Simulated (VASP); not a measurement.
Re2C:

```
Re C
1.0
     2.85577    0.00000    0.00000
    -1.42789    2.47317    0.00000
     0.00000    0.00000    9.86286
Re C
4 2
Direct
  0.33333 0.66667 0.89165
  0.66667 0.33333 0.39165
  0.66667 0.33333 0.10835
  0.33333 0.66667 0.60835
  0.66667 0.33333 0.75000
  0.33333 0.66667 0.25000
```

The cell is a database's computed one.

```yaml
Program: VASP 6.6.1
Task: relaxation of cell and atoms
Functional: revPBE
Potentials_or_basis: VASP PAW PBE potentials, release 64 (Re, C)
Cutoff: 600 eV
k_mesh: 11 × 11 × 3
Occupations: fermi-dirac, width 0.05 eV
Spin: no spin polarisation
```

At the start: pressure 6.4 GPa; volume 11.61 Å³/atom.

Question: How do energy, volume and symmetry change on relaxing?

Answer: Over 8 steps the energy falls by 3.5 meV/atom and the volume is 11.78 Å³/atom (+1.5 %); space group P6_3/mmc (No. 194, to 0.05 Å).

The path:
```
step  energy change (eV)  largest force (eV/Å)  pressure (GPa)  volume (Å³)
   1              0.0000                0.1366            6.38        69.66
   2              0.2133                0.3839          -18.55        74.43
   3             -0.0212                0.0042           -0.11        70.73
   4             -0.0212                0.0016           -0.03        70.71
   5             -0.0212                0.0012            0.11        70.69
   6             -0.0212                0.0076            0.12        70.71
   7             -0.0212                0.0041            0.11        70.70
   8             -0.0212                0.0027            0.12        70.70
```

Final structure:
```
Re C
1.0
     2.86922    0.00000    0.00000
    -1.43461    2.48482    0.00000
     0.00000    0.00000    9.91620
Re C
4 2
Direct
  0.33333 0.66667 0.89181
  0.66667 0.33333 0.39181
  0.66667 0.33333 0.10819
  0.33333 0.66667 0.60819
  0.66667 0.33333 0.75000
  0.33333 0.66667 0.25000
```

Caveat: the PAW data sets were made with another functional, which shifts forces and pressure a little.

The revPBE cell relaxation behind this (6 atoms in its input) took 4.4 min (wall time) on one MPI rank of Intel Xeon Platinum 8259CL (Skylake/Cascade Lake). Launch command: `mpirun -np 1 vasp_std > vasp.out`. The host was shared, so the time is rough.
